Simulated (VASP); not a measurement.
# Ta2O5 (I4mm) in VASP: a series of runs, part 2 of 2

VASP 6.6.1.

**4. Single point, PBEsol**

File INCAR:

```
SYSTEM = Ta2O5
PREC = Accurate ; ENCUT = 520
EDIFF = 1E-6 ; ISMEAR = 0
SIGMA = 0.05 ; LREAL = .FALSE.
LASPH = .TRUE. ; NELM = 100
ALGO = Normal ; ISIF = 2
LWAVE = .FALSE. ; LCHARG = .FALSE.
GGA = PS ; NBANDS = 35
```

File KPOINTS:

```
regular mesh
0
G
  8 8 8
  0 0 0
```

File POSCAR:

```
Ta2O5
1.0
   -2.6203667672      2.6203667672      4.7914434112
    2.6203667672     -2.6203667672      4.7914434112
    2.6203667672      2.6203667672     -4.7914434112
Ta O
2 5
Direct
    0.1966381746      0.1966381746      0.0000000000
    0.8033618254      0.8033618254      0.0000000000
   -0.0052176344     -0.0052176344      0.0000000000
    0.4947823656     -0.0052176344      0.0000000000
   -0.0052176344      0.4947823656      0.0000000000
   -0.0052176344     -0.0052176344      0.5000000000
    0.4947823656      0.4947823656      0.5000000000
```

Potentials or basis: VASP PAW PBE potentials, release 64 (Ta_pv, O).

Command:

```
$ cat potpaw_PBE.64/Ta_pv/POTCAR potpaw_PBE.64/O/POTCAR > POTCAR
$ mpirun -np 1 vasp_std > vasp.out
```

OUTCAR:

```text
SYSTEM = Ta2O5
   PREC = Accurate
   ENCUT = 520
   EDIFF = 1E-6
   ISMEAR = 0
   LREAL = .FALSE.
   LASPH = .TRUE.
   NELM = 100
   ISIF = 2
   GGA = PS

 ion  position               nearest neighbor table
   1  0.197  0.197  0.000-   4 1.91   5 1.91   7 1.91   6 1.91   3 1.93
   2  0.803  0.803  0.000-   3 1.83   4 1.94   5 1.94   6 1.94   7 1.94
   3  0.995  0.995  0.000-   2 1.83   1 1.93
   4  0.495  0.995  0.000-   1 1.91   2 1.94
   5  0.995  0.495  0.000-   1 1.91   2 1.94
   6  0.995  0.995  0.500-   1 1.91   2 1.94
   7  0.495  0.495  0.500-   1 1.91   2 1.94

  LATTYP: Found a body centered tetragonal cell.
 ALAT       =     5.2407335344
 C/A-ratio  =     1.8285392225

  Lattice vectors:

 A1 = (  -2.6203667672,   2.6203667672,   4.7914434112)
 A2 = (   2.6203667672,  -2.6203667672,   4.7914434112)
 A3 = (   2.6203667672,   2.6203667672,  -4.7914434112)

Analysis of symmetry for initial positions (statically):
=====================================================================
 Subroutine PRICEL returns:
 Original cell was already a primitive cell.

 Routine SETGRP: Setting up the symmetry group for a
 body centered tetragonal supercell.

 Subroutine GETGRP returns: Found  8 space group operations
 (whereof  8 operations were pure point group operations)
 out of a pool of 16 trial point group operations.

The static configuration has the point symmetry C_4v.

Analysis of symmetry for dynamics (positions and initial velocities):
=====================================================================
 Subroutine PRICEL returns:
 Original cell was already a primitive cell.

 Routine SETGRP: Setting up the symmetry group for a
 body centered tetragonal supercell.

 Subroutine GETGRP returns: Found  8 space group operations
 (whereof  8 operations were pure point group operations)
 out of a pool of 16 trial point group operations.

The dynamic configuration has the point symmetry C_4v.

 Subroutine INISYM returns: Found  8 space group operations
 (whereof  8 operations are pure point group operations),
 and found     1 'primitive' translations

----------------------------------------------------------------------------------------

                                     Primitive cell

  volume of cell :     131.5984

  direct lattice vectors                    reciprocal lattice vectors
    -2.620366767  2.620366767  4.791443411     0.000000000  0.190812983  0.104352688
     2.620366767 -2.620366767  4.791443411     0.190812983  0.000000000  0.104352688
     2.620366767  2.620366767 -4.791443411     0.190812983  0.190812983  0.000000000

  length of vectors
     6.057274466  6.057274466  6.057274466     0.217483512  0.217483512  0.269850309

  position of ions in fractional coordinates (direct lattice)
     0.196638175  0.196638175  0.000000000
     0.803361825  0.803361825  0.000000000
     0.994782366  0.994782366  0.000000000
     0.494782366  0.994782366  0.000000000
     0.994782366  0.494782366  0.000000000
     0.994782366  0.994782366  0.500000000
     0.494782366  0.494782366  0.500000000

  ion indices of the primitive-cell ions
   primitive index   ion index
[... 37 lines left out ...]
  0.125000 -0.000000  0.000000      8.000000
  0.250000 -0.000000  0.000000      8.000000
  0.375000 -0.000000  0.000000      8.000000
  0.500000 -0.000000  0.000000      4.000000
  0.125000  0.125000  0.000000      8.000000
[... 16 lines left out ...]
  0.250000  0.125000  0.125000     16.000000
  0.375000  0.125000  0.125000      8.000000
 [... further k-points ...]
   k-points           NKPTS =     59   k-points in BZ     NKDIM =     59   number of bands    NBANDS=     35
   number of dos      NEDOS =    301   number of ions     NIONS =      7
   total plane-waves  NPLWV = 110592
   dimension x,y,z NGX =    48 NGY =   48 NGZ =   48
   dimension x,y,z NGXF=    96 NGYF=   96 NGZF=   96
   ions per type =               2   5
   NGX,Y,Z   is equivalent  to a cutoff of  13.17, 13.17, 13.17 a.u.
   NGXF,Y,Z  is equivalent  to a cutoff of  26.35, 26.35, 26.35 a.u.
 SYSTEM =  Ta2O5
   PREC   = accura    normal or accurate (medium, high low for compatibility)
   ISTART =      0    job   : 0-new  1-cont  2-samecut
   ICHARG =      2    charge: 1-file 2-atom 10-const
   ISPIN  =      1    spin polarized calculation?
   LNONCOLLINEAR =      F non collinear calculations
   LSORBIT =      F    spin-orbit coupling
   LASPH  =      T    aspherical Exc in radial PAW
   ENCUT  =  520.0 eV  38.22 Ry    6.18 a.u.  11.26 11.26 11.26*2*pi/ulx,y,z
   NELM   =    100;   NELMIN=  2; NELMDL= -5     # of ELM steps
   EDIFF  = 0.1E-05   stopping-criterion for ELM
   LREAL  =      F    real-space projection
   EDIFFG = 0.1E-04   stopping-criterion for IOM
   NSW    =      0    number of steps for IOM
   IBRION =     -1    ionic relax: 0-MD 1-quasi-New 2-CG
   NFREE  =      0    steps in history (QN), initial steepest desc. (CG)
   ISIF   =      2    stress and relaxation
   ISYM   =      2    0-nonsym 1-usesym 2-fastsym
   POTIM  = 0.5000    time-step for ionic-motion
   TEBEG  =    0.0;   TEEND  =   0.0 temperature during run
   PSTRESS=    0.0 pullay stress
   NELECT =      52.0000    total number of electrons
   NUPDOWN=      -1.0000    fix difference up-down
   EMIN   =  10.00;   EMAX   =-10.00  energy-range for DOS
   EFERMI =   0.00;   METHOD = LEGACY
   ISMEAR =     0;   SIGMA  =   0.05  broadening in eV -4-tet -1-fermi 0-gaus
   EFERMI_NEDOS =   21; number of points for ismear=-14 and -15
   IALGO  =     38    algorithm
   IMIX   =      4    mixing-type and parameters
     AMIX     =   0.40;   BMIX     =  1.00
     AMIX_MAG =   1.60;   BMIX_MAG =  1.00
  volume/ion in A,a.u.               =      18.80       126.87
  Fermi-wavevector in a.u.,A,eV,Ry     =   1.201321  2.270168 19.635552  1.443172
  Thomas-Fermi vector in A             =   2.337133
   LORBIT       =      0    0 simple, 1 ext, 2 COOP (PROOUT), +10 PAW based schemes
   GGA     = PS    functional components
   LHFCALC =     F    Hartree Fock is set to
   AEXX    =    0.0000 exact exchange contribution
   IVDW    =     0    specifies the selected vdW correction
   LEPSILON=     F    determine dielectric tensor
   LRPA    =     F    only Hartree local field effects (RPA)
 non-spin polarized calculation
 Gauss-broadening in eV      SIGMA  =   0.05
  energy-cutoff  :      520.00
  volume of cell :      131.60
 maximum number of plane-waves:      3572
 NGX is ok and might be reduce to    48
   NGX = 23   NGY = 23   NGZ = 23

 number of electron      51.9999992 magnetization

 Free energy of the ion-electron system (eV)
  ---------------------------------------------------
  ext. energy  EPLUGINS =         0.00000000
  ---------------------------------------------------
  free energy    TOTEN  =       -70.01307206 eV

  energy without entropy =      -70.01307206  energy(sigma->0) =      -70.01307206

 E-fermi :   0.1969     XC(G=0):  -8.1904

 val. band max:       -0.1335367569   @ k =   0.0000   0.0000   0.0000
 cond. band min:       1.4578417792   @ k =   0.0000   0.0000   0.0000
 fundamental gap:      1.5913785361
 Fermi energy:         0.1968667768

 k-point     1 :       0.0000    0.0000    0.0000
  band No.  band energies     occupation
      1     -35.4130      2.00000
      2     -35.2719      2.00000
      3     -35.1408      2.00000
      4     -35.1408      2.00000
      5     -35.0197      2.00000
      6     -35.0197      2.00000
[... 901 lines left out ...]
     34       5.5797      0.00000
     35       6.3697      0.00000

 [... further k-points ...]

------------------------ aborting loop because EDIFF is reached ----------------------------------------

  FORCE on cell =-STRESS in cart. coord.  units (eV):
  Direction    XX          YY          ZZ          XY          YZ          ZX
  --------------------------------------------------------------------------------------
  -------------------------------------------------------------------------------------
  Total        0.8022123      0.8022123      0.9083427      0.0000000      0.0000000      0.0000000
  in kB        9.7667349      9.7667349     11.0588454      0.0000000      0.0000000      0.0000000
  external PRESSURE =      10.1974384 kB  Pullay stress =       0.0000000 kB

 VOLUME and BASIS-vectors are now :
 -----------------------------------------------------------------------------
  energy-cutoff  :      520.00
  volume of cell :      131.60
      direct lattice vectors                 reciprocal lattice vectors
    -2.620366767  2.620366767  4.791443411     0.000000000  0.190812983  0.104352688
     2.620366767 -2.620366767  4.791443411     0.190812983  0.000000000  0.104352688
     2.620366767  2.620366767 -4.791443411     0.190812983  0.190812983  0.000000000

 POSITION                                       TOTAL-FORCE (eV/Angst)
 -----------------------------------------------------------------------------------
      0.00000      0.00000      1.88436         0.000000     -0.000000     -1.138164
      0.00000      0.00000      7.69853         0.000000      0.000000     -1.565045
      0.00000      0.00000      9.53289         0.000000     -0.000000      1.610099
      1.31018     -1.31018      7.13717        -0.255733      0.255733      0.273278
     -1.31018      1.31018      7.13717         0.255733     -0.255733      0.273278
      1.31018      1.31018      7.13717        -0.255733     -0.255733      0.273278
      1.31018      1.31018      2.34572         0.255733      0.255733      0.273278
 -----------------------------------------------------------------------------------
    total drift:                               -0.000000     -0.000000      0.000071

  FREE ENERGIE OF THE ION-ELECTRON SYSTEM (eV)
  ---------------------------------------------------
  free  energy   TOTEN  =       -70.0130720643 eV

  energy  without entropy=      -70.0130720643  energy(sigma->0) =      -70.01307206
```

It took 3.5 min on 1 thread of Intel Xeon 6975P-C (Granite Rapids), shared host; peak memory 0.44 GiB.

What came out:

```yaml
Free_energy: -70.0131 eV
Pressure: 1.0 GPa
Largest_force: 1.610 eV/Å
Band_gap_on_the_k_mesh: 1.59 eV
```

Forces in eV/Å, atoms in the order of the input:
```
Ta   0.000  0.000 -1.138
Ta   0.000  0.000 -1.565
O    0.000  0.000  1.610
O   -0.256  0.256  0.273
O    0.256 -0.256  0.273
O   -0.256 -0.256  0.273
O    0.256  0.256  0.273
```

Levels at points of the mesh, in eV from the valence-band top:
```tsv
k point	band 22	band 23	band 24	band 25	band 26	band 27	band 28	band 29	band 30	band 31
(0.00, 0.00, 0.00)	-2.07	-1.50	-1.18	-1.18	0.00	1.59	1.95	1.95	2.57	4.21
(0.50, 0.00, 0.00)	-2.77	-2.69	-2.10	-0.84	-0.82	2.98	3.66	3.94	4.18	4.41
(0.50, 0.50, 0.00)	-2.44	-2.29	-2.26	-2.19	-2.10	1.99	3.87	3.88	4.52	4.88
(0.50, 0.50, 0.50)	-2.31	-1.54	-1.24	-1.24	0.00	1.71	3.80	3.80	4.64	5.11
```

Caveat: the cell differs from its parent crystal (all O atoms moved -0.050 Å, as atom 3 towards its neighbour atom 1 (Ta) at 1.884 Å); the PAW data sets were made with another functional, which shifts forces and pressure a little; spin-orbit coupling is left out, which moves the levels of the heavy elements.

**5. The runs side by side**

| cell | gap on the mesh (eV) | pressure (GPa) | largest force (eV/Å) |
| --- | --- | --- | --- |
| as given, atomic positions A | 1.59 | 1.7 | 3.65 |
| as given, atomic positions B | 1.59 | 1.3 | 2.53 |
| as given, atomic positions C | 1.59 | 1.0 | 1.61 |

Alike in all rows: task single point; level PBEsol; potentials or basis VASP PAW PBE potentials, release 64 (Ta_pv, O); no spin polarisation; k mesh 8 × 8 × 8; cutoff (eV) 520; smearing gaussian 0.05 eV.

Caveats: the PAW data sets were made with another functional, which shifts forces and pressure a little; spin-orbit coupling is left out, which moves the levels of the heavy elements.

Absolute energies hang on the potentials; compare differences alone.
